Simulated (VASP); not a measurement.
## MgTl under changes of volume

One of the cells (24.354 Å³/atom); the others are scaled copies at fixed shape and fractional positions:

```
Tl Mg
1.0
     3.65203    0.00000    0.00000
     0.00000    3.65203    0.00000
     0.00000    0.00000    3.65203
Tl Mg
1 1
Direct
  0.50000 0.50000 0.50000
  0.00000 0.00000 0.00000
```

```yaml
Program: VASP 6.6.1
Functional: PBE
Potentials_or_basis: VASP PAW PBE potentials, release 64 (Tl_d, Mg)
Cutoff: 520 eV
k_mesh: 7 × 7 × 7
Occupations: fermi-dirac, width 0.05 eV
Spin: no spin polarisation
```

```tsv
volume (Å³/atom)	energy over the lowest point (meV/atom)	pressure (GPa)
22.444	25.58	4.2
22.922	14.57	3.1
23.399	?	?
24.354	0.00	0.3
24.832	0.25	-0.4
25.309	2.55	-1.0
```

Question: What does the run at 23.399 Å³/atom give?

Answer: Energy over the lowest point 6.87 meV/atom; pressure 2.1 GPa.

Worked out: A Birch-Murnaghan fit of order 3 (a polynomial in V^(-2/3)) to the other rows has its minimum at 24.54 Å³/atom with B0 = V·E''(V) = 39 GPa and B' = 4.9. It gives 6.88 meV/atom at 23.399 Å³/atom, against the run's 6.87, and -dE/dV = 2.1 GPa, against 2.1.

Energies are extrapolated to zero smearing.

Run times: 6 timed runs behind this (PBE equation of state; inputs of 2 atoms) took 10 to 16 s of wall time each (median 12 s), on one MPI rank of Intel Xeon Platinum 8488C (Sapphire Rapids). Launch command: `mpirun -np 1 vasp_std > vasp.out`. The hosts were shared with other jobs.
